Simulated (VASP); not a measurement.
# RbFeF3 (Pm-3m) in VASP: further runs, part 2 of 2

VASP 6.6.1. Earlier steps stand in the parts before.

### 3 Single point, PBE, collinear spin, typed start

INCAR reads:

```
SYSTEM = RbFeF3
ALGO = Normal ; EDIFF = 1E-7
ENCUT = 520 ; GGA = PE
ISIF = 2 ; ISMEAR = 0
ISPIN = 2 ; LASPH = .True.
LCHARG = .True. ; LELF = .True.
LMAXMIX = 4 ; LORBIT = 11
LREAL = .False. ; LVHAR = .True.
LWAVE = .False. ; MAGMOM = 0 4 0 0 0
NBANDS = 31 ; NELM = 150
PREC = Accurate ; SIGMA = 0.1
```

KPOINTS reads:

```
k-points
0
Gamma
  4 4 4
  0 0 0
```

POSCAR reads:

```
RbFeF3
1.0
    4.2206950000      0.0000000000      0.0000000000
    0.0000000000      4.2206950000      0.0000000000
    0.0000000000      0.0000000000      4.2206950000
Rb Fe F
1 1 3
Direct
    0.0000000000      0.0000000000      0.0000000000
    0.5000000000      0.5000000000      0.5000000000
    0.0000000000      0.5000000000      0.5000000000
    0.5000000000      0.0000000000      0.5000000000
    0.5000000000      0.5000000000      0.0000000000
```

Potentials or basis: VASP PAW PBE potentials, release 64 (Rb_sv, Fe, F).

On the command line:

```console
$ cat potpaw_PBE.64/Rb_sv/POTCAR potpaw_PBE.64/Fe/POTCAR potpaw_PBE.64/F/POTCAR > POTCAR
$ mpirun -np 1 vasp_std > vasp.out
```

OUTCAR:

```text
SYSTEM = RbFeF3
   EDIFF = 1E-7
   ENCUT = 520
   GGA = PE
   ISIF = 2
   ISMEAR = 0
   ISPIN = 2
   LASPH = .True.
   LORBIT = 11
   LREAL = .False.
   NELM = 150
   PREC = Accurate

 ion  position               nearest neighbor table
   1  0.000  0.000  0.000-   3 2.98   4 2.98   5 2.98   3 2.98   4 2.98   3 2.98   5 2.98   3 2.98
                             4 2.98   5 2.98   4 2.98   5 2.98   2 3.66   2 3.66   2 3.66   2 3.66
   2  0.500  0.500  0.500-   3 2.11   4 2.11   5 2.11   5 2.11   4 2.11   3 2.11   1 3.66   1 3.66
                             1 3.66   1 3.66   1 3.66   1 3.66   1 3.66   1 3.66
   3  0.000  0.500  0.500-   2 2.11   2 2.11   1 2.98   1 2.98   1 2.98   1 2.98
   4  0.500  0.000  0.500-   2 2.11   2 2.11   1 2.98   1 2.98   1 2.98   1 2.98
   5  0.500  0.500  0.000-   2 2.11   2 2.11   1 2.98   1 2.98   1 2.98   1 2.98

  LATTYP: Found a simple cubic cell.
 ALAT       =     4.2206950000

  Lattice vectors:

 A1 = (   4.2206950000,   0.0000000000,   0.0000000000)
 A2 = (   0.0000000000,   4.2206950000,   0.0000000000)
 A3 = (   0.0000000000,   0.0000000000,   4.2206950000)

Analysis of symmetry for initial positions (statically):
[... 877 lines left out ...]
  -------------------------------------------------------------------------------------
  Total       -0.1488216     -0.1488216     -0.1488216      0.0000000     -0.0000000      0.0000000
  in kB       -3.1712082     -3.1712082     -3.1712082      0.0000000     -0.0000000      0.0000000
  external PRESSURE =      -3.1712082 kB  Pullay stress =       0.0000000 kB

 VOLUME and BASIS-vectors are now :
 -----------------------------------------------------------------------------
  energy-cutoff  :      520.00
  volume of cell :       75.19
      direct lattice vectors                 reciprocal lattice vectors
     4.220695000  0.000000000  0.000000000     0.236927805  0.000000000  0.000000000
     0.000000000  4.220695000  0.000000000     0.000000000  0.236927805  0.000000000
     0.000000000  0.000000000  4.220695000     0.000000000  0.000000000  0.236927805

 POSITION                                       TOTAL-FORCE (eV/Angst)
 -----------------------------------------------------------------------------------
      0.00000      0.00000      0.00000         0.000000      0.000000      0.000000
      2.11035      2.11035      2.11035         0.000000      0.000000      0.000000
      0.00000      2.11035      2.11035         0.000000      0.000000      0.000000
      2.11035      0.00000      2.11035         0.000000      0.000000      0.000000
      2.11035      2.11035      0.00000         0.000000      0.000000      0.000000
 -----------------------------------------------------------------------------------
    total drift:                                0.000000     -0.000000     -0.000000

  FREE ENERGIE OF THE ION-ELECTRON SYSTEM (eV)
  ---------------------------------------------------
  free  energy   TOTEN  =       -26.0521680573 eV

  energy  without entropy=      -26.0274982163  energy(sigma->0) =      -26.03983314

 total charge

# of ion       s       p       d       tot
------------------------------------------
    1        1.938   5.362   0.023   7.323
    2        0.226   0.280   6.043   6.549
    3        1.733   4.350   0.000   6.083
    4        1.733   4.350   0.000   6.083
    5        1.733   4.350   0.000   6.083
--------------------------------------------------
tot          7.363  18.692   6.065  32.120

 magnetization (x)

# of ion       s       p       d       tot
------------------------------------------
    1       -0.000   0.000  -0.001  -0.001
    2        0.022   0.020   3.631   3.673
    3        0.006   0.074   0.000   0.079
    4        0.006   0.074   0.000   0.079
    5        0.006   0.074   0.000   0.079
--------------------------------------------------
tot          0.039   0.240   3.630   3.910
```

OSZICAR:

```text
N       E                     dE             d eps       ncg     rms          rms(c)
DAV:   1     0.346126112405E+03    0.34613E+03   -0.19099E+04  1240   0.128E+03
DAV:   2     0.169560222876E+01   -0.34443E+03   -0.31963E+03  1347   0.325E+02
DAV:   3    -0.287775815729E+02   -0.30473E+02   -0.30050E+02  1523   0.111E+02
DAV:   4    -0.295662332359E+02   -0.78865E+00   -0.78637E+00  1730   0.172E+01
DAV:   5    -0.295774218385E+02   -0.11189E-01   -0.11182E-01  1465   0.179E+00    0.154E+01
DAV:   6    -0.262540297487E+02    0.33234E+01   -0.18143E+01  1597   0.385E+01    0.178E+01
DAV:   7    -0.260961691983E+02    0.15786E+00   -0.14094E+00  1665   0.147E+01    0.939E+00
DAV:   8    -0.260653949731E+02    0.30774E-01   -0.14086E-01  1727   0.297E+00    0.520E+00
DAV:   9    -0.260507996213E+02    0.14595E-01   -0.37508E-02  1398   0.158E+00    0.452E-01
DAV:  10    -0.260516358711E+02   -0.83625E-03   -0.48833E-03  1696   0.731E-01    0.156E-01
DAV:  11    -0.260520028050E+02   -0.36693E-03   -0.47222E-04  1471   0.176E-01    0.746E-02
DAV:  12    -0.260521352609E+02   -0.13246E-03   -0.83074E-05  1394   0.702E-02    0.458E-02
DAV:  13    -0.260521628322E+02   -0.27571E-04   -0.19224E-05  1464   0.371E-02    0.136E-02
DAV:  14    -0.260521676882E+02   -0.48560E-05   -0.50670E-06  1372   0.139E-02    0.333E-03
DAV:  15    -0.260521680224E+02   -0.33424E-06   -0.57537E-07  1405   0.514E-03    0.160E-03
DAV:  16    -0.260521680573E+02   -0.34861E-07   -0.10163E-07  1070   0.229E-03
   1 F= -.26052168E+02 E0= -.26039833E+02  d E =-.246698E-01  mag=     4.0000
```

Run time: 19 s. Hardware: 1 thread of Intel Xeon 6975P-C (Granite Rapids), shared host; peak memory 0.21 GiB.

What came out:

| Quantity | Value |
| --- | --- |
| Free energy | -26.0522 eV |
| Pressure | -0.3 GPa |
| Band gap on the k mesh | none (metal or under the smearing width) |
| Net moment | 4.00 μB per cell |
| Site moments | Rb -0.00; Fe +3.67; F +0.08 μB |
| Valence electrons inside the program's atomic spheres | Rb 7.32; Fe 6.55; F 6.08 |

Levels at points of the mesh, in eV from the Fermi level:
Spin up:
```csv
k point,band 17,band 18,band 19,band 20,band 21,band 22,band 23,band 24,band 25,band 26
"(0.00, 0.00, 0.00)",-3.53,-3.53,-3.53,-3.38,-3.38,1.37,5.15,5.15,7.48,8.02
"(0.50, 0.00, 0.00)",-3.52,-3.37,-2.96,-2.96,-2.32,4.25,4.78,6.10,7.68,7.68
"(0.50, 0.50, 0.00)",-2.96,-2.96,-2.96,-2.74,-1.26,4.94,6.59,7.14,7.14,8.27
"(0.50, 0.50, 0.50)",-2.70,-2.70,-2.70,-1.26,-1.26,5.00,5.00,5.00,7.52,9.18
```
Spin down:
| k point | band 12 | band 13 | band 14 | band 15 | band 16 | band 17 | band 18 | band 19 | band 20 | band 21 |
| --- | --- | --- | --- | --- | --- | --- | --- | --- | --- | --- |
| (0.00, 0.00, 0.00) | -5.11 | -5.11 | -4.85 | -4.85 | -4.85 | -0.32 | -0.32 | -0.32 | 0.73 | 0.73 |
| (0.50, 0.00, 0.00) | -5.35 | -5.35 | -5.30 | -5.08 | -5.08 | -0.29 | 0.11 | 0.11 | 0.75 | 1.34 |
| (0.50, 0.50, 0.00) | -5.58 | -5.58 | -5.17 | -5.17 | -4.64 | 0.11 | 0.11 | 0.39 | 0.96 | 2.26 |
| (0.50, 0.50, 0.50) | -5.83 | -5.83 | -4.63 | -4.63 | -4.63 | 0.39 | 0.40 | 0.40 | 2.26 | 2.26 |

Caveat: the k mesh is coarse (spacing up to 0.37 Å⁻¹), so the values aren't converged; a cell with one magnetic atom can't hold antiferromagnetic order, which such compounds often take; semilocal functionals often make such compounds metallic where correlation or magnetic order opens a gap, which also shifts bond lengths.

### 4 Single point, PBE, collinear spin, typed start (strained and moved within the space group)

INCAR reads:

```
PREC = Accurate ; ENCUT = 520
EDIFF = 1E-7 ; ISMEAR = 0
SIGMA = 0.1 ; LREAL = False
LASPH = True ; NELM = 150
ALGO = Fast ; ISIF = 2
LWAVE = False ; LCHARG = False
ISPIN = 2 ; MAGMOM = 0 3.79 0 0 0
LORBIT = 11 ; LMAXMIX = 4
GGA = PE ; NBANDS = 31
```

KPOINTS reads:

```
Automatic mesh
0
Gamma
  8 8 8
```

Edit POSCAR of step 3 so:

```diff
@@ -2,5 +2,5 @@
 1.0
-    4.2206950000      0.0000000000      0.0000000000
-    0.0000000000      4.2206950000      0.0000000000
-    0.0000000000      0.0000000000      4.2206950000
+    4.0622501097      0.0000000000      0.0000000000
+    0.0000000000      4.0622501097      0.0000000000
+    0.0000000000      0.0000000000      4.0622501097
 Rb Fe F
```

On the command line:

```console
$ cat potpaw_PBE.64/Rb_sv/POTCAR potpaw_PBE.64/Fe/POTCAR potpaw_PBE.64/F/POTCAR > POTCAR
$ mpirun -np 1 vasp_std > vasp.out
```

Wall time 82 s (1 thread of Intel Xeon 6975P-C (Granite Rapids), shared host); peak memory 0.26 GiB.

It converged, with:

| Quantity | Value |
| --- | --- |
| Free energy | -25.8306 eV |
| Pressure | 9.7 GPa |
| Band gap on the k mesh | none (metal or under the smearing width) |
| Net moment | 4.00 μB per cell |
| Site moments | Rb -0.00; Fe +3.66; F +0.09 μB |
| Valence electrons inside the program's atomic spheres | Rb 7.34; Fe 6.74; F 6.11 |

Levels at points of the mesh, in eV from the Fermi level:
Spin up:
```tsv
k point	band 19	band 20	band 21	band 22	band 23	band 24
(0.00, 0.00, 0.00)	-3.60	-3.26	-3.26	1.73	4.78	4.78
(0.50, 0.00, 0.00)	-2.93	-2.93	-2.07	4.97	5.00	5.88
(0.50, 0.50, 0.00)	-2.78	-2.65	-0.90	5.28	6.65	7.73
(0.50, 0.50, 0.50)	-2.61	-0.90	-0.90	4.94	4.94	4.94
```
Spin down:
```
           k point  band 13  band 14  band 15  band 16  band 17  band 18  band 19  band 20  band 21  band 22
(0.00, 0.00, 0.00)    -5.77    -5.37    -5.37    -5.37    -0.43    -0.43    -0.43     0.84     0.84     2.20
(0.50, 0.00, 0.00)    -6.00    -6.00    -5.70    -5.70    -0.38     0.14     0.14     0.86     1.60     5.06
(0.50, 0.50, 0.00)    -6.34    -5.73    -5.73    -5.20     0.14     0.14     0.48     1.13     2.65     5.68
(0.50, 0.50, 0.50)    -6.42    -5.18    -5.18    -5.18     0.49     0.49     0.49     2.65     2.65     5.13
```

Caveat: a cell with one magnetic atom can't hold antiferromagnetic order, which such compounds often take; semilocal functionals often make such compounds metallic where correlation or magnetic order opens a gap, which also shifts bond lengths.

### 5 Overview

| potentials or basis | spin | cell | k mesh | smearing | mesh quality | gap on the mesh (eV) | pressure (GPa) | moment (μB) |
| --- | --- | --- | --- | --- | --- | --- | --- | --- |
| VASP PAW PBE potentials, release 64 (Rb_sv, Zn, F) | off | Fe replaced by Zn, lengths x 0.989, strained and moved within the space group | 6 × 6 × 6 | gaussian 0.02 eV | not flagged | 3.63 | 0.1 | - |
| VASP PAW PBE potentials, release 64 (Rb_sv, Fe, F) | collinear, typed start | as given | 4 × 4 × 4 | gaussian 0.1 eV | coarse | none | -0.3 | 4.00 |
| VASP PAW PBE potentials, release 64 (Rb_sv, Fe, F) | collinear, typed start | strained and moved within the space group | 8 × 8 × 8 | gaussian 0.1 eV | not flagged | none | 9.7 | 4.00 |

Alike in all rows: task single point; level PBE; cutoff (eV) 520.

Caveats: some runs use coarse meshes; a cell with one magnetic atom can't hold antiferromagnetic order, which such compounds often take (some runs); semilocal functionals often make such compounds metallic where correlation or magnetic order opens a gap, which also shifts bond lengths (some runs).

Absolute energies hang on the potentials; compare differences alone.
